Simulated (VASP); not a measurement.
# Ba2CaMoO6: cell size against the level of theory

Aim: relax Ba2CaMoO6 at several levels and hold each cell against experiment. The levels: LDA, PBEsol, r2SCAN, r2SCAN + rVV10, BLYP + D3(BJ), optB88-vdW and PBEsol + D3(BJ). The start is a cell from a database of measured crystal structures.

Program: VASP 6.6.1. Level of theory: LDA; plane waves and PAW (Ba_sv, Ca_sv, Mo_sv, O), in the first sound run; inputs show where later runs differ. Results are calculated unless marked as measured.

**What experiment says.**

For Ba2CaMoO6, cubic rock-salt-ordered double perovskite (solid-state synthesised powder, 300 K), “Low Temperature Structural Phase Transition in the Perovskite Ba2CaMoO6” (2020, arxiv:2011.00103) gives, by synchrotron X-ray and TOF neutron powder diffraction, Rietveld: lattice constant a (cubic cell a) 8.37823 ± 5e-06 Å.

Most raw output is cut from this account.

## (1) Set-up

Before any relaxation, the start is as follows. The structure is cubic, space group Fm-3m (No. 225). Conventional cell: a = 8.380 Å, b = 8.380 Å, c = 8.380 Å, α = 90.00°, β = 90.00°, γ = 90.00°. Nearest to Ba lie 12 O at 2.97 Å. Ca has 6 O at 2.28 Å nearest. Mo has 6 O at 1.91 Å nearest. Nearest to O lie 1 Mo at 1.91 Å and 1 Ca at 2.28 Å and 4 Ba at 2.97 Å. Farther neighbours and most contacts between anions are not listed.

As a file:

```xyz
10
Lattice="0.0000 4.1901 4.1901 4.1901 0.0000 4.1901 4.1901 4.1901 0.0000" Properties=species:S:1:pos:R:3 pbc="T T T"
Ba    2.0950    2.0950    2.0950
Ba    6.2851    6.2851    6.2851
Ca    0.0000    0.0000    0.0000
Mo    4.1901    4.1901    4.1901
O     2.2782    4.1901    4.1901
O     4.1901    2.2782    4.1901
O     6.1019    4.1901    4.1901
O     4.1901    6.1019    4.1901
O     4.1901    4.1901    2.2782
O     4.1901    4.1901    6.1019
```

## (2) Relaxation with LDA

Properties are meant for the cell that this level of theory prefers, so cell and atoms are relaxed first (ISIF = 3) until forces and stress are small; EDIFFG sets the threshold. LDA, the lowest rung, knows the local density alone.

INCAR

```
SYSTEM = Ba2CaMoO6
PREC = Accurate
ENCUT = 560
EDIFF = 1E-06
NELM = 100
ISMEAR = -1
SIGMA = 0.05
LREAL = .FALSE.
ALGO = Normal
GGA = CA
NBANDS = 50
LASPH = .TRUE.
LORBIT = 11
LWAVE = .FALSE.
LCHARG = .FALSE.
KPAR = 8
IBRION = 2
NSW = 60
ISIF = 3
EDIFFG = -0.01
```

POSCAR

```
Ba2CaMoO6
1.0
    0.0000000000      4.1900565000      4.1900565000
    4.1900565000      0.0000000000      4.1900565000
    4.1900565000      4.1900565000      0.0000000000
Ba Ca Mo O
2 1 1 6
Direct
    0.2500000000      0.2500000000      0.2500000000
    0.7500000000      0.7500000000      0.7500000000
    0.0000000000      0.0000000000      0.0000000000
    0.5000000000      0.5000000000      0.5000000000
    0.7281400000      0.2718600000      0.2718600000
    0.2718600000      0.7281400000      0.2718600000
    0.2718600000      0.7281400000      0.7281400000
    0.7281400000      0.2718600000      0.7281400000
    0.2718600000      0.2718600000      0.7281400000
    0.7281400000      0.7281400000      0.2718600000
```

KPOINTS

```
Automatic mesh
0
Gamma
4 4 4
0 0 0
```

PAW data sets: Ba_sv, Ca_sv, Mo_sv and O (PBE family, release 64).

Command:

```console
$ mpirun -np 8 vasp_std
```

The job ended after 35 s (8 MPI ranks of Intel Xeon 6975P-C (Granite Rapids), shared host; peak memory 2.7 GiB).

The gap is read on the k-mesh alone, so it is an upper bound where the band edges lie off the mesh. Harder data sets than Ba_sv exist (the GW ones), and pressures, volumes and forces can shift noticeably with them. The PAW data sets were made with PBE, though LDA sets exist; this is a small mismatch. The run keeps the 48 symmetry operations of its start, so it cannot find a distortion of lower symmetry.

Step by step:

```
step  energy less that of the first step (eV)  largest force (eV/Å)  pressure (GPa)  volume (Å³)
   1                                   0.0000                0.2476           -3.68       147.13
   2                                  -0.0450                0.4227            3.02       140.05
   3                                  -0.0617                0.3671            0.59       142.41
   4                                  -0.0622                0.3507           -0.43       141.91
   5                                  -0.0718                0.0003            0.02       142.16
```

```
conventional cell, symmetrised  before  after  change
                         a (Å)   8.380  8.285  -1.1 %
                         b (Å)   8.380  8.285  -1.1 %
                         c (Å)   8.380  8.285  -1.1 %
              volume (Å³/atom)   14.71  14.22  -3.4 %
```

The atoms that moved most (Å, as changes of fractional coordinates times the final cell):

```
atom      dx      dy      dz  length
  O7   0.017   0.000   0.000   0.017
  O8   0.000   0.017   0.000   0.017
 O10   0.000   0.000   0.017   0.017
  O5  -0.017   0.000   0.000   0.017
  O9   0.000   0.000  -0.017   0.017
  O6   0.000  -0.017   0.000   0.017
```

The relaxed structure:

```cif
data_structure
_symmetry_space_group_name_H-M 'P 1'
_symmetry_Int_Tables_number 1
_cell_length_a 5.8582
_cell_length_b 5.8582
_cell_length_c 5.8582
_cell_angle_alpha 60.000
_cell_angle_beta 60.000
_cell_angle_gamma 60.000
_cell_volume 142.16
loop_
_atom_site_label
_atom_site_type_symbol
_atom_site_fract_x
_atom_site_fract_y
_atom_site_fract_z
_atom_site_occupancy
Ba1 Ba 0.25000 0.25000 0.25000 1
Ba2 Ba 0.75000 0.75000 0.75000 1
Ca3 Ca 0.00000 0.00000 0.00000 1
Mo4 Mo 0.50000 0.50000 0.50000 1
O5 O 0.73024 0.26976 0.26976 1
O6 O 0.26976 0.73024 0.26976 1
O7 O 0.26976 0.73024 0.73024 1
O8 O 0.73024 0.26976 0.73024 1
O9 O 0.26976 0.26976 0.73024 1
O10 O 0.73024 0.73024 0.26976 1
```

Numbers from this step:

```
electrons                       : 80
bands                           : 50
irreducible k-points            : 8
symmetry operations             : 48
free energy (TOTEN)             : -81.6425 eV
Fermi energy                    : 3.847 eV
pressure                        : 0.02329 GPa
metallic                        : no
valence top at k                : 0, 0, 0
conduction bottom at k          : 0.5, 0.5, 0
least direct gap at k           : 0.5, 0.5, 0
SCF cycles over all ionic steps : 48
gap on the k-mesh               : 2.118 eV
least direct gap on the k-mesh  : 2.199 eV
```

It ends with forces under 0.001 eV/Å and a pressure of 0.02 GPa. The volume lies -3.4 % from that of the database's start, which holds the thermal and zero-point expansion of its experiment. LDA is known to overbind. The conventional cell has a = 8.285 Å.

## (3) Relaxation with PBEsol

This step: PBEsol; plane waves and PAW (Ba_sv, Ca_sv, Mo_sv, O) (VASP 6.6.1).

PBEsol restores the gradient expansion of exchange and is tuned for the cells of solids.

INCAR, as its differences from that of step 2:

```diff
@@ -9,3 +9,3 @@
 ALGO = Normal
-GGA = CA
+GGA = PS
 NBANDS = 50
```

POSCAR is that of step 2.

KPOINTS is that of step 2.

Command:

```console
$ mpirun -np 8 vasp_std
```

The job ended after 45 s (8 MPI ranks; peak memory 3.2 GiB).

The PAW data sets were made with PBE, which is usual practice but a small mismatch for other functionals.

The steps of the relaxation:

```
step  energy less that of the first step (eV)  largest force (eV/Å)  pressure (GPa)  volume (Å³)
   1                                   0.0000                0.3431            0.01       147.13
   2                                  -0.0030                0.2754           -1.30       147.14
   3                                  -0.0093                0.0009           -0.73       147.13
   4                                  -0.0109                0.0021            0.33       145.84
   5                                  -0.0113                0.0007           -0.01       146.24
```

```
conventional cell, symmetrised  before  after  change
                         a (Å)   8.380  8.363  -0.2 %
                         b (Å)   8.380  8.363  -0.2 %
                         c (Å)   8.380  8.363  -0.2 %
              volume (Å³/atom)   14.71  14.62  -0.6 %
```

The atoms that moved most (Å, as changes of fractional coordinates times the final cell):

```
atom      dx      dy      dz  length
  O6   0.000  -0.011   0.000   0.011
  O5  -0.011   0.000   0.000   0.011
  O9   0.000   0.000  -0.011   0.011
  O8   0.000   0.011   0.000   0.011
 O10   0.000   0.000   0.011   0.011
  O7   0.011   0.000   0.000   0.011
```

Final coordinates:

```xyz
10
Lattice="0.0000 4.1817 4.1817 4.1817 0.0000 4.1817 4.1817 4.1817 0.0000" Properties=species:S:1:pos:R:3 pbc="T T T"
Ba    2.0908    2.0908    2.0908
Ba    6.2725    6.2725    6.2725
Ca    0.0000    0.0000    0.0000
Mo    4.1817    4.1817    4.1817
O     2.2626    4.1817    4.1817
O     4.1817    2.2626    4.1817
O     6.1007    4.1817    4.1817
O     4.1817    6.1007    4.1817
O     4.1817    4.1817    2.2626
O     4.1817    4.1817    6.1007
```

Numbers from this step:

```
free energy (TOTEN)             : -76.9969 eV
Fermi energy                    : 3.896 eV
pressure                        : -0.009063 GPa
SCF cycles over all ionic steps : 46
gap on the k-mesh               : 2.100 eV
least direct gap on the k-mesh  : 2.177 eV
```

It ends at 14.62 Å³/atom, -0.6 % from the start, with -0.01 GPa left. The conventional cell has a = 8.363 Å.

## (4) Relaxation with r2SCAN

This step: r2SCAN; plane waves and PAW (Ba_sv, Ca_sv, Mo_sv, O) (VASP 6.6.1).

r2SCAN adds the kinetic-energy density, costs more than a GGA and is run with LASPH.

INCAR, as its differences from that of step 3:

```diff
@@ -9,5 +9,5 @@
 ALGO = Normal
-GGA = PS
+METAGGA = R2SCAN
+LASPH = .TRUE.
 NBANDS = 50
-LASPH = .TRUE.
 LORBIT = 11
```

POSCAR is that of step 3.

KPOINTS is that of step 3.

Command:

```console
$ mpirun -np 8 vasp_std
```

Wall time 2 min (8 MPI ranks); peak memory 3.4 GiB.

The steps of the relaxation:

```
step  energy less that of the first step (eV)  largest force (eV/Å)  pressure (GPa)  volume (Å³)
   1                                   0.0000                0.2942            2.45       147.13
   2                                   0.0320                0.6245           -3.34       151.98
   3                                  -0.0180                0.0688            0.17       148.91
   4                                  -0.0180                0.0620            0.21       148.87
   5                                  -0.0187                0.0035            0.03       149.27
```

```
conventional cell, symmetrised  before  after  change
                         a (Å)   8.380  8.421  +0.5 %
                         b (Å)   8.380  8.421  +0.5 %
                         c (Å)   8.380  8.421  +0.5 %
              volume (Å³/atom)   14.71  14.93  +1.5 %
```

The relaxed structure:

```xyz
10
Lattice="0.0000 4.2103 4.2103 4.2103 0.0000 4.2103 4.2103 4.2103 0.0000" Properties=species:S:1:pos:R:3 pbc="T T T"
Ba    2.1051    2.1051    2.1051
Ba    6.3154    6.3154    6.3154
Ca    0.0000    0.0000    0.0000
Mo    4.2103    4.2103    4.2103
O     2.2865    4.2103    4.2103
O     4.2103    2.2865    4.2103
O     6.1341    4.2103    4.2103
O     4.2103    6.1341    4.2103
O     4.2103    4.2103    2.2865
O     4.2103    4.2103    6.1341
```

It ends at 14.93 Å³/atom, +1.5 % from the start, with 0.03 GPa left. The conventional cell has a = 8.421 Å.

## (5) Relaxation with r2SCAN + rVV10

This step: r2SCAN with rVV10; plane waves and PAW (Ba_sv, Ca_sv, Mo_sv, O) (VASP 6.6.1).

LUSE_VDW switches on a nonlocal correlation term for dispersion.

INCAR, as its differences from that of step 4:

```diff
@@ -10,2 +10,6 @@
 METAGGA = R2SCAN
+LUSE_VDW = .TRUE.
+IVDW_NL = 2
+BPARAM = 11.95
+CPARAM = 0.0093
 LASPH = .TRUE.
```

POSCAR is that of step 4.

KPOINTS is that of step 4.

Command:

```console
$ mpirun -np 8 vasp_std
```

The job ended after 9.1 min (8 MPI ranks; peak memory 6.5 GiB; 71 min of CPU time).

The steps of the relaxation:

```
step  energy less that of the first step (eV)  largest force (eV/Å)  pressure (GPa)  volume (Å³)
   1                                   0.0000                0.3171            1.27       147.13
   2                                   0.0179                0.4763           -2.43       149.63
   3                                  -0.0087                0.0184           -0.12       148.02
   4                                  -0.0087                0.0241           -0.09       148.01
   5                                  -0.0089                0.0049            0.02       147.82
```

```
conventional cell, symmetrised  before  after  change
                         a (Å)   8.380  8.393  +0.2 %
                         b (Å)   8.380  8.393  +0.2 %
                         c (Å)   8.380  8.393  +0.2 %
              volume (Å³/atom)   14.71  14.78  +0.5 %
```

Final coordinates:

```xyz
10
Lattice="0.0000 4.1967 4.1967 4.1967 0.0000 4.1967 4.1967 4.1967 0.0000" Properties=species:S:1:pos:R:3 pbc="T T T"
Ba    2.0983    2.0983    2.0983
Ba    6.2950    6.2950    6.2950
Ca    0.0000    0.0000    0.0000
Mo    4.1967    4.1967    4.1967
O     2.2755    4.1967    4.1967
O     4.1967    2.2755    4.1967
O     6.1179    4.1967    4.1967
O     4.1967    6.1179    4.1967
O     4.1967    4.1967    2.2755
O     4.1967    4.1967    6.1179
```

It ends at 14.78 Å³/atom, +0.5 % from the start, with 0.02 GPa left. The conventional cell has a = 8.393 Å. Against plain r2SCAN, the dispersion term moves a by -0.3 %.

## (6) Relaxation with BLYP + D3(BJ)

This step: BLYP with D3(BJ); plane waves and PAW (Ba_sv, Ca_sv, Mo_sv, O) (VASP 6.6.1).

BLYP comes from molecular chemistry and underbinds dense solids. A dispersion term adds the long-range attraction that semilocal functionals lack. D3 with Becke-Johnson damping keeps a finite attraction at short range.

INCAR

```
SYSTEM = Ba2CaMoO6
PREC = Accurate
ENCUT = 560
EDIFF = 1E-06
NELM = 100
ISMEAR = -1
SIGMA = 0.05
LREAL = .FALSE.
ALGO = Normal
GGA = B5
ALDAX = 1
AGGAX = 1
AGGAC = 1
ALDAC = 0
IVDW = 12
VDW_S6 = 1
VDW_S8 = 2.6996
VDW_A1 = 0.4298
VDW_A2 = 4.2359
NBANDS = 50
LASPH = .TRUE.
LORBIT = 11
LWAVE = .FALSE.
LCHARG = .FALSE.
KPAR = 8
IBRION = 2
NSW = 60
ISIF = 3
EDIFFG = -0.01
```

POSCAR is that of step 5.

KPOINTS is that of step 5.

Command:

```console
$ mpirun -np 8 vasp_std
```

It took 1.8 min on 8 MPI ranks; peak memory 3.4 GiB.

It ends at 15.03 Å³/atom, +2.2 % from the start, with 0.00 GPa left. The conventional cell has a = 8.440 Å.

## (7) Relaxation with optB88-vdW

This step: optB88-vdW; plane waves and PAW (Ba_sv, Ca_sv, Mo_sv, O) (VASP 6.6.1).

optB88-vdW pairs nonlocal correlation with a B88-type exchange refitted to the binding of molecular dimers.

INCAR

```
SYSTEM = Ba2CaMoO6
PREC = Accurate
ENCUT = 560
EDIFF = 1E-06
NELM = 100
ISMEAR = -1
SIGMA = 0.05
LREAL = .FALSE.
ALGO = Normal
GGA = BO
AGGAC = 0
LUSE_VDW = .TRUE.
PARAM1 = 0.1833333333
PARAM2 = 0.22
LASPH = .TRUE.
NBANDS = 50
LORBIT = 11
LWAVE = .FALSE.
LCHARG = .FALSE.
KPAR = 8
IBRION = 2
NSW = 60
ISIF = 3
EDIFFG = -0.01
```

POSCAR is that of step 6.

KPOINTS is that of step 6.

Command:

```console
$ mpirun -np 8 vasp_std
```

The job ended after 8.7 min (8 MPI ranks; peak memory 7.3 GiB).

It ends at 14.99 Å³/atom, +1.9 % from the start, with 0.02 GPa left. The conventional cell has a = 8.433 Å.

## (8) Relaxation with PBEsol + D3(BJ)

This step: PBEsol with D3(BJ); plane waves and PAW (Ba_sv, Ca_sv, Mo_sv, O) (VASP 6.6.1).

INCAR, as its differences from that of step 7:

```diff
@@ -9,9 +9,6 @@
 ALGO = Normal
-GGA = BO
-AGGAC = 0
-LUSE_VDW = .TRUE.
-PARAM1 = 0.1833333333
-PARAM2 = 0.22
+GGA = PS
+IVDW = 12
+NBANDS = 50
 LASPH = .TRUE.
-NBANDS = 50
 LORBIT = 11
```

POSCAR is that of step 7.

KPOINTS is that of step 7.

Command:

```console
$ mpirun -np 8 vasp_std
```

Run time: 41 s. Hardware: 8 MPI ranks; peak memory 3.4 GiB.

It ends at 14.31 Å³/atom, -2.8 % from the start, with 0.01 GPa left. The conventional cell has a = 8.302 Å. Against plain PBEsol, the dispersion term moves a by -0.7 %.

## (9) The cells as a table

This step: relaxed cells at several levels; plane waves and PAW (VASP 6.6.1).

This step runs nothing: it gathers the runs above.

Lengths are those of the conventional cell; cost is the wall time of each run, as given at its step, times its ranks, without the set-up around it. Results by level, by row:

```
          level  volume (Å³/atom)  change from the start (%)  a (Å)  cost (core minutes)
            LDA             14.22                       -3.4  8.285                 4.67
         PBEsol             14.62                       -0.6  8.363                    6
         r2SCAN             14.93                        1.5  8.421                 16.4
 r2SCAN + rVV10             14.78                        0.5  8.393                 72.9
  BLYP + D3(BJ)             15.03                        2.2   8.44                 14.7
     optB88-vdW             14.99                        1.9  8.433                 69.7
PBEsol + D3(BJ)             14.31                       -2.8  8.302                 5.47
```

## (10) What came out

```
volume, LDA             : 14.22 Å³/atom
volume, PBEsol          : 14.62 Å³/atom
volume, r2SCAN          : 14.93 Å³/atom
volume, r2SCAN + rVV10  : 14.78 Å³/atom
volume, BLYP + D3(BJ)   : 15.03 Å³/atom
volume, optB88-vdW      : 14.99 Å³/atom
volume, PBEsol + D3(BJ) : 14.31 Å³/atom
```

**Reading.** For Ba2CaMoO6 the levels give volumes between 14.22 Å³/atom (LDA) and 15.03 Å³/atom (BLYP + D3(BJ)), a spread of 5.7 %, while the cost of the finished runs spans a factor of 16. Within 1 % of experiment on every length: PBEsol, r2SCAN, r2SCAN + rVV10, BLYP + D3(BJ), optB88-vdW and PBEsol + D3(BJ). The nearest, PBEsol, is among the cheap ones. Thermal and zero-point expansion, often some tenths of a per cent in length, bear on this order: with the measured lengths lowered by an assumed 0.4 % the nearest is still PBEsol. The costs hold the number of ionic steps as well as the price of the functional. Adding rVV10 to r2SCAN changes the volume by -1.0 % (a by -0.3 %). Adding D3(BJ) to PBEsol changes the volume by -2.2 % (a by -0.7 %). Within 0.02 Å all end in space group Fm-3m; the runs can't lower the symmetry of the start. Each is a single relaxation on the plane waves of the start cell, so larger changes of volume carry a basis-set error that was not tested here.

Computed beside measured:

| quantity | measured | LDA | PBEsol | r2SCAN | r2SCAN + rVV10 | BLYP + D3(BJ) | optB88-vdW | PBEsol + D3(BJ) |
| --- | --- | --- | --- | --- | --- | --- | --- | --- |
| lattice constant a (Å) | 8.37823 | 8.285 (-1.1 %) | 8.363 (-0.2 %) | 8.421 (+0.5 %) | 8.393 (+0.2 %) | 8.440 (+0.7 %) | 8.433 (+0.7 %) | 8.302 (-0.9 %) |

Measured values from arxiv:2011.00103 (2020).

How well it matches: For the lattice constant a, of the levels listed nearest comes PBEsol (-0.2 %, good agreement) and farthest LDA (-1.1 %, fair agreement). The grades are ours: good and fair within 0.7 and 1.5 % for the lattice constant a. Zero-point motion and thermal expansion (measured at up to 300 K) are not in the computed lattice constants.

[Lines on the potential files, build, host, timing and source positions are cut from VASP's logs without a mark.]

[Logs are printed without paths, hosts, clocks, repeated set-up lines and the standing remarks that a program may print on its own settings, such as how far it seeks lower states.]

[Hosts, paths, dates, database ids (printed as entryN), source tags and the programs' standing remarks are cut or masked in the printed files.]

[A measured line is paired with the nearest computed mode of its activity, which favours agreement.]

[In band tables of VASP the shares of atoms and orbitals are scaled to a sum of 1 inside the atoms' spheres.]
